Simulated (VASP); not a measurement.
# Li3ClO (Amm2) in VASP: a series of runs

Runs on Li3ClO. Level: PBEsol. Tasks: single point.

Program: VASP 6.6.1. These are calculated values, not measurements. Logs are shortened: lines on timing, memory, paths and dates and some standing lists are left out, and cuts for length are marked.

**1. The cell of the first run**

The structure is orthorhombic, space group Amm2 (No. 38). The conventional cell has a = 3.908 Å, b = 5.527 Å, c = 5.527 Å, α = 90.00°, β = 90.00°, γ = 90.00°. Li (site symmetry m) has 1 O at 1.67 Å within 2.2 Å. Within 2.7 Å of Li (site symmetry mm2) lie 2 O at 2.01 Å. Cl (site symmetry mm2) has 12 Li at 2.76 Å and 6 O at 3.03 to 3.41 Å within 3.6 Å. Within 2.2 Å of O (site symmetry mm2) lie 4 Li at 1.67 to 2.01 Å.

**2. Single point, PBEsol (atom 5 (O) moved by (-0.450, +0.000) A along [1 1 0] and z)**

File INCAR:

```
PREC = Accurate ; ENCUT = 520
EDIFF = 1E-6 ; ISMEAR = 0
SIGMA = 0.05 ; LREAL = False
LASPH = True ; NELM = 80
ALGO = Normal ; ISIF = 2
LWAVE = False ; LCHARG = False
GGA = PS ; NBANDS = 19
```

File KPOINTS:

```
Automatic mesh
0
Gamma
  6 6 6
```

File POSCAR:

```
Li3ClO
1.0
    3.9083370000      0.0000000000      0.0000000000
    0.0000000000      3.9083370000      0.0000000000
    0.0000000000      0.0000000000      3.9083370000
Li Cl O
3 1 1
Direct
    0.0000000000      0.5000000000      0.5000000000
    0.5000000000      0.0000000000      0.5000000000
    0.5000000000      0.5000000000      0.0000000000
    0.0000000000      0.0000000000      0.0000000000
    0.4185847967      0.4185847967      0.5000000000
```

Potentials or basis: VASP PAW PBE potentials, release 64 (Li_sv, Cl, O).

The run is started by

```bash
$ cat potpaw_PBE.64/Li_sv/POTCAR potpaw_PBE.64/Cl/POTCAR potpaw_PBE.64/O/POTCAR > POTCAR
$ mpirun -np 1 vasp_std > vasp.out
```

OUTCAR:

```text
PREC = Accurate
   ENCUT = 520
   EDIFF = 1E-6
   ISMEAR = 0
   LREAL = False
   LASPH = True
   NELM = 80
   ISIF = 2
   GGA = PS

 ion  position               nearest neighbor table
   1  0.000  0.500  0.500-   5 1.67
   2  0.500  0.000  0.500-   5 1.67
   3  0.500  0.500  0.000-   5 2.01   5 2.01
   4  0.000  0.000  0.000-
   5  0.419  0.419  0.500-   1 1.67   2 1.67   3 2.01   3 2.01

  LATTYP: Found a simple cubic cell.
 ALAT       =     3.9083370000

  Lattice vectors:

 A1 = (   3.9083370000,   0.0000000000,   0.0000000000)
 A2 = (   0.0000000000,   3.9083370000,   0.0000000000)
 A3 = (   0.0000000000,   0.0000000000,   3.9083370000)

Analysis of symmetry for initial positions (statically):
=====================================================================
 Subroutine PRICEL returns:
 Original cell was already a primitive cell.

 Routine SETGRP: Setting up the symmetry group for a
 simple cubic supercell.

 Subroutine GETGRP returns: Found  4 space group operations
 (whereof  4 operations were pure point group operations)
 out of a pool of 48 trial point group operations.

The static configuration has the point symmetry C_2v.

Analysis of symmetry for dynamics (positions and initial velocities):
=====================================================================
 Subroutine PRICEL returns:
 Original cell was already a primitive cell.

 Routine SETGRP: Setting up the symmetry group for a
 simple cubic supercell.

 Subroutine GETGRP returns: Found  4 space group operations
 (whereof  4 operations were pure point group operations)
 out of a pool of 48 trial point group operations.

The dynamic configuration has the point symmetry C_2v.

 Subroutine INISYM returns: Found  4 space group operations
 (whereof  4 operations are pure point group operations),
 and found     1 'primitive' translations

----------------------------------------------------------------------------------------

                                     Primitive cell

  volume of cell :      59.7002

  direct lattice vectors                    reciprocal lattice vectors
     3.908337000  0.000000000  0.000000000     0.255863299  0.000000000  0.000000000
     0.000000000  3.908337000  0.000000000     0.000000000  0.255863299  0.000000000
     0.000000000  0.000000000  3.908337000     0.000000000  0.000000000  0.255863299

  length of vectors
     3.908337000  3.908337000  3.908337000     0.255863299  0.255863299  0.255863299

  position of ions in fractional coordinates (direct lattice)
     0.000000000  0.500000000  0.500000000
     0.500000000  0.000000000  0.500000000
     0.500000000  0.500000000  0.000000000
     0.000000000  0.000000000  0.000000000
     0.418584797  0.418584797  0.500000000

  ion indices of the primitive-cell ions
   primitive index   ion index
                 1           1
                 2           2
                 3           3
                 4           4
                 5           5

----------------------------------------------------------------------------------------

 KPOINTS: Automatic mesh

Automatic generation of k-mesh.
 Grid dimensions read from file:
 generate k-points for:    6    6    6

 Generating k-lattice:

  Cartesian coordinates                     Fractional coordinates (reciprocal lattice)
     0.042643883  0.000000000  0.000000000     0.166666667  0.000000000  0.000000000
     0.000000000  0.042643883  0.000000000     0.000000000  0.166666667  0.000000000
     0.000000000  0.000000000  0.042643883     0.000000000  0.000000000  0.166666667

  Length of vectors
     0.042643883  0.042643883  0.042643883

  Shift w.r.t. Gamma in fractional coordinates (k-lattice)
     0.000000000  0.000000000  0.000000000

 Subroutine IBZKPT returns following result:
 ===========================================

 Found     52 irreducible k-points:

 Following reciprocal coordinates:
            Coordinates               Weight
  0.000000  0.000000  0.000000      1.000000
  0.166667  0.000000  0.000000      4.000000
  0.000000  0.000000  0.166667      2.000000
  0.333333  0.000000  0.000000      4.000000
  0.000000  0.000000  0.333333      2.000000
  0.500000  0.000000  0.000000      2.000000
[... 16 lines left out ...]
  0.333333  0.000000  0.500000      4.000000
  0.500000  0.500000  0.000000      1.000000
 [... further k-points ...]
   k-points           NKPTS =     52   k-points in BZ     NKDIM =     52   number of bands    NBANDS=     19
   number of dos      NEDOS =    301   number of ions     NIONS =      5
   total plane-waves  NPLWV =  27000
   dimension x,y,z NGX =    30 NGY =   30 NGZ =   30
   dimension x,y,z NGXF=    60 NGYF=   60 NGZF=   60
   ions per type =               3   1   1
   NGX,Y,Z   is equivalent  to a cutoff of  12.76, 12.76, 12.76 a.u.
   NGXF,Y,Z  is equivalent  to a cutoff of  25.52, 25.52, 25.52 a.u.
 SYSTEM =  unknown system
   PREC   = accura    normal or accurate (medium, high low for compatibility)
   ISTART =      0    job   : 0-new  1-cont  2-samecut
   ICHARG =      2    charge: 1-file 2-atom 10-const
   ISPIN  =      1    spin polarized calculation?
   LNONCOLLINEAR =      F non collinear calculations
   LSORBIT =      F    spin-orbit coupling
   LASPH  =      T    aspherical Exc in radial PAW
   ENCUT  =  520.0 eV  38.22 Ry    6.18 a.u.   7.27  7.27  7.27*2*pi/ulx,y,z
   NELM   =     80;   NELMIN=  2; NELMDL= -5     # of ELM steps
   EDIFF  = 0.1E-05   stopping-criterion for ELM
   LREAL  =      F    real-space projection
   EDIFFG = 0.1E-04   stopping-criterion for IOM
   NSW    =      0    number of steps for IOM
   IBRION =     -1    ionic relax: 0-MD 1-quasi-New 2-CG
   NFREE  =      0    steps in history (QN), initial steepest desc. (CG)
   ISIF   =      2    stress and relaxation
   ISYM   =      2    0-nonsym 1-usesym 2-fastsym
   POTIM  = 0.5000    time-step for ionic-motion
   TEBEG  =    0.0;   TEEND  =   0.0 temperature during run
   PSTRESS=    0.0 pullay stress
   NELECT =      22.0000    total number of electrons
   NUPDOWN=      -1.0000    fix difference up-down
   EMIN   =  10.00;   EMAX   =-10.00  energy-range for DOS
   EFERMI =   0.00;   METHOD = LEGACY
   ISMEAR =     0;   SIGMA  =   0.05  broadening in eV -4-tet -1-fermi 0-gaus
   EFERMI_NEDOS =   21; number of points for ismear=-14 and -15
   IALGO  =     38    algorithm
   IMIX   =      4    mixing-type and parameters
     AMIX     =   0.40;   BMIX     =  1.00
     AMIX_MAG =   1.60;   BMIX_MAG =  1.00
  volume/ion in A,a.u.               =      11.94        80.58
  Fermi-wavevector in a.u.,A,eV,Ry     =   1.173700  2.217971 18.742996  1.377571
  Thomas-Fermi vector in A             =   2.310109
   LORBIT       =      0    0 simple, 1 ext, 2 COOP (PROOUT), +10 PAW based schemes
   GGA     = PS    functional components
   LHFCALC =     F    Hartree Fock is set to
   AEXX    =    0.0000 exact exchange contribution
   IVDW    =     0    specifies the selected vdW correction
   LEPSILON=     F    determine dielectric tensor
   LRPA    =     F    only Hartree local field effects (RPA)
 non-spin polarized calculation
 Gauss-broadening in eV      SIGMA  =   0.05
  energy-cutoff  :      520.00
  volume of cell :       59.70
 maximum number of plane-waves:      1640
 NGX is ok and might be reduce to    30
   NGX = 15   NGY = 15   NGZ = 15

 number of electron      21.9999974 magnetization

 Free energy of the ion-electron system (eV)
  ---------------------------------------------------
  ext. energy  EPLUGINS =         0.00000000
  ---------------------------------------------------
  free energy    TOTEN  =       -21.55511218 eV

  energy without entropy =      -21.55511218  energy(sigma->0) =      -21.55511218

 E-fermi :   1.9466     XC(G=0):  -9.2498

 val. band max:        1.6284354030   @ k =   0.0000   0.5000   0.5000
 cond. band min:       6.0018487663   @ k =   0.0000   0.0000   0.0000
 fundamental gap:      4.3734133633
 Fermi energy:         1.9466043423

 k-point     1 :       0.0000    0.0000    0.0000
  band No.  band energies     occupation
      1     -41.4024      2.00000
      2     -41.0744      2.00000
      3     -41.0265      2.00000
      4     -13.4331      2.00000
      5     -12.4733      2.00000
      6      -1.3435      2.00000
[... 11 lines left out ...]
     18      13.7585      0.00000
     19      14.2271      0.00000

 k-point     2 :       0.1667    0.0000    0.0000
  band No.  band energies     occupation
      1     -41.4019      2.00000
      2     -41.0714      2.00000
      3     -41.0299      2.00000
      4     -13.3888      2.00000
      5     -12.5205      2.00000
      6      -1.4417      2.00000
[... 11 lines left out ...]
     18      13.1819      0.00000
     19      13.8643      0.00000

 k-point     3 :       0.0000    0.0000    0.1667
  band No.  band energies     occupation
      1     -41.4014      2.00000
      2     -41.0752      2.00000
      3     -41.0266      2.00000
      4     -13.3770      2.00000
      5     -12.5312      2.00000
      6      -1.4966      2.00000
[... 11 lines left out ...]
     18      12.9766      0.00000
     19      13.5847      0.00000

 k-point     4 :       0.3333    0.0000    0.0000
  band No.  band energies     occupation
      1     -41.4008      2.00000
      2     -41.0630      2.00000
      3     -41.0384      2.00000
      4     -13.2826      2.00000
      5     -12.6312      2.00000
      6      -1.7392      2.00000
[... 11 lines left out ...]
     18      12.9816      0.00000
     19      13.6314      0.00000

 k-point     5 :       0.0000    0.0000    0.3333
  band No.  band energies     occupation
      1     -41.3993      2.00000
      2     -41.0767      2.00000
      3     -41.0263      2.00000
      4     -13.2316      2.00000
      5     -12.6794      2.00000
      6      -1.7221      2.00000
[... 11 lines left out ...]
     18      12.6183      0.00000
     19      13.4616      0.00000

 k-point     6 :       0.5000    0.0000    0.0000
  band No.  band energies     occupation
      1     -41.4003      2.00000
      2     -41.0544      2.00000
      3     -41.0472      2.00000
      4     -13.2139      2.00000
      5     -12.7018      2.00000
      6      -1.8895      2.00000
[... 11 lines left out ...]
     18      13.1241      0.00000
     19      14.6884      0.00000

 k-point     7 :       0.0000    0.0000    0.5000
  band No.  band energies     occupation
      1     -41.3982      2.00000
      2     -41.0776      2.00000
      3     -41.0262      2.00000
      4     -13.1149      2.00000
      5     -12.7974      2.00000
      6      -1.8362      2.00000
[... 11 lines left out ...]
     18      13.1174      0.00000
     19      14.6738      0.00000

 k-point     8 :       0.1667    0.1667    0.0000
  band No.  band energies     occupation
      1     -41.4014      2.00000
      2     -41.0693      2.00000
      3     -41.0321      2.00000
      4     -13.3471      2.00000
      5     -12.5612      2.00000
      6      -1.5361      2.00000
[... 256 lines left out ...]
 k-point    20 :      -0.3333    0.3333    0.0000
  band No.  band energies     occupation
      1     -41.3993      2.00000
      2     -41.0558      2.00000
      3     -41.0458      2.00000
      4     -13.2228      2.00000
      5     -12.6539      2.00000
      6      -2.0708      2.00000
[... 11 lines left out ...]
     18      13.8865      0.00000
     19      14.7953      0.00000

 k-point    21 :       0.5000    0.3333    0.0000
  band No.  band energies     occupation
      1     -41.3988      2.00000
      2     -41.0537      2.00000
      3     -41.0478      2.00000
      4     -13.1974      2.00000
      5     -12.6676      2.00000
      6      -2.1831      2.00000
[... 11 lines left out ...]
     18      14.3155      0.00000
     19      15.5952      0.00000

 k-point    22 :       0.0000    0.5000    0.3333
  band No.  band energies     occupation
      1     -41.3984      2.00000
      2     -41.0547      2.00000
      3     -41.0474      2.00000
      4     -13.1732      2.00000
      5     -12.6809      2.00000
      6      -2.2506      2.00000
[... 11 lines left out ...]
     18      14.1476      0.00000
     19      15.6326      0.00000

 k-point    23 :       0.3333    0.0000    0.5000
  band No.  band energies     occupation
      1     -41.3978      2.00000
      2     -41.0645      2.00000
      3     -41.0382      2.00000
      4     -13.1501      2.00000
      5     -12.7032      2.00000
      6      -2.1564      2.00000
[... 11 lines left out ...]
     18      14.5760      0.00000
     19      15.3338      0.00000

 k-point    24 :       0.5000    0.5000    0.0000
  band No.  band energies     occupation
      1     -41.3984      2.00000
      2     -41.0536      2.00000
      3     -41.0482      2.00000
      4     -13.1950      2.00000
      5     -12.6523      2.00000
      6      -2.2594      2.00000
[... 11 lines left out ...]
     18      15.5811      0.00000
     19      15.7699      0.00000

 [... further k-points ...]
[... 5 lines left out ...]
  --------------------------------------------------------------------------------------
  -------------------------------------------------------------------------------------
  Total        1.2017919      1.2017919     -0.8637324     -0.8930703      0.0000000      0.0000000
  in kB       32.2525347     32.2525347    -23.1800186    -23.9673609      0.0000000      0.0000000
  external PRESSURE =      13.7750170 kB  Pullay stress =       0.0000000 kB

 VOLUME and BASIS-vectors are now :
 -----------------------------------------------------------------------------
  energy-cutoff  :      520.00
  volume of cell :       59.70
      direct lattice vectors                 reciprocal lattice vectors
     3.908337000  0.000000000  0.000000000     0.255863299  0.000000000  0.000000000
     0.000000000  3.908337000  0.000000000     0.000000000  0.255863299  0.000000000
     0.000000000  0.000000000  3.908337000     0.000000000  0.000000000  0.255863299

 POSITION                                       TOTAL-FORCE (eV/Angst)
 -----------------------------------------------------------------------------------
      0.00000      1.95417      1.95417        -1.412016     -0.022492      0.000000
      1.95417      0.00000      1.95417        -0.022492     -1.412016      0.000000
      1.95417      1.95417      0.00000        -0.333735     -0.333735      0.000000
      0.00000      0.00000      0.00000        -0.670512     -0.670512      0.000000
      1.63597      1.63597      1.95417         2.438755      2.438755      0.000000
 -----------------------------------------------------------------------------------
    total drift:                                0.001869      0.001869      0.000001

  FREE ENERGIE OF THE ION-ELECTRON SYSTEM (eV)
  ---------------------------------------------------
  free  energy   TOTEN  =       -21.5551121824 eV

  energy  without entropy=      -21.5551121824  energy(sigma->0) =      -21.55511218
```

Wall time 48 s (1 thread of Intel Xeon Platinum 8259CL at 2.50GHz (Skylake/Cascade Lake), shared host); peak memory 0.19 GiB.

What came out:

```yaml
Free_energy: -21.5551 eV
Largest_force: 3.449 eV/Å
Band_gap_on_the_k_mesh: 4.37 eV, indirect (least direct gap 4.69 eV)
```

Forces in eV/Å, atoms in the order of the input:
```
Li  -1.412 -0.022  0.000
Li  -0.022 -1.412  0.000
Li  -0.334 -0.334  0.000
Cl  -0.671 -0.671  0.000
O    2.439  2.439  0.000
```

Caveat: the cell differs from its parent crystal (atom 5 (O) moved by (-0.450, +0.000) A along [1 1 0] and z); the cutoff is under 1.25 times the usual one of these potentials, so pressure, stress and relaxed cells hold a basis-set (Pulay) error; the PAW data sets were made with another functional, which shifts forces and pressure a little. A k mesh can miss the band edges.

**3. Single point, PBEsol (atom 5 (O) moved by (-0.225, +0.000) A along [1 1 0] and z)**

File INCAR:

```
SYSTEM = Li3ClO
  ALGO = Normal
  EDIFF = 1E-7
  ENCUT = 520
  GGA = PS
  ISIF = 2
  ISMEAR = 0
  LASPH = .True.
  LCHARG = .True.
  LELF = .True.
  LREAL = .False.
  LVHAR = .True.
  LWAVE = .False.
  NBANDS = 19
  NELM = 60
  PREC = Accurate
  SIGMA = 0.05
```

File KPOINTS:

```
k-points
0
Gamma
  6 6 6
  0 0 0
```

Edit POSCAR of step 2 so:

```diff
@@ -12,2 +12,2 @@
     0.0000000000      0.0000000000      0.0000000000
-    0.4185847967      0.4185847967      0.5000000000
+    0.4592923983      0.4592923983      0.5000000000
```

Potentials or basis: VASP PAW PBE potentials, release 64 (Li_sv, Cl, O).

The run is started by

```bash
$ cat potpaw_PBE.64/Li_sv/POTCAR potpaw_PBE.64/Cl/POTCAR potpaw_PBE.64/O/POTCAR > POTCAR
$ mpirun -np 1 vasp_std > vasp.out
```

It took 49 s on 1 thread of Intel Xeon Platinum 8259CL at 2.50GHz (Skylake/Cascade Lake), shared host; peak memory 0.19 GiB.

It converged, with:

- Free energy: -22.1210 eV
- Largest force: 1.620 eV/Å
- Band gap on the k mesh: 4.55 eV, indirect (least direct gap 4.74 eV)

Forces in eV/Å, atoms in the order of the input:
```
Li  -0.532 -0.126  0.000
Li  -0.126 -0.532  0.000
Li  -0.163 -0.163  0.000
Cl  -0.325 -0.325  0.000
O    1.145  1.145  0.000
```

Levels at points of the mesh, in eV from the valence-band top:
| k point | band 7 | band 8 | band 9 | band 10 | band 11 | band 12 | band 13 | band 14 | band 15 | band 16 |
| --- | --- | --- | --- | --- | --- | --- | --- | --- | --- | --- |
| (0.00, 0.00, 0.00) | -2.96 | -2.95 | -0.52 | -0.46 | -0.45 | 4.55 | 6.93 | 6.93 | 11.19 | 11.25 |
| (0.50, 0.00, 0.00) | -2.39 | -2.38 | -1.04 | -1.03 | -0.93 | 6.21 | 6.42 | 8.46 | 8.81 | 9.20 |
| (0.00, 0.00, 0.50) | -2.39 | -2.37 | -1.06 | -1.05 | -0.96 | 6.30 | 6.41 | 8.43 | 8.70 | 9.46 |
| (0.50, 0.50, 0.00) | -3.91 | -2.15 | -0.85 | -0.03 | -0.02 | 4.80 | 6.58 | 7.84 | 7.85 | 10.00 |
| (0.00, 0.50, 0.50) | -3.91 | -2.16 | -0.87 | -0.02 | 0.00 | 4.74 | 6.57 | 7.83 | 7.85 | 10.15 |
| (0.50, 0.50, 0.50) | -3.61 | -3.58 | -0.70 | -0.67 | -0.66 | 8.00 | 8.10 | 8.57 | 8.57 | 9.13 |

Caveat: the cell differs from its parent crystal (atom 5 (O) moved by (-0.225, +0.000) A along [1 1 0] and z); the cutoff is under 1.25 times the usual one of these potentials, so pressure, stress and relaxed cells hold a basis-set (Pulay) error; the PAW data sets were made with another functional, which shifts forces and pressure a little. A k mesh can miss the band edges.
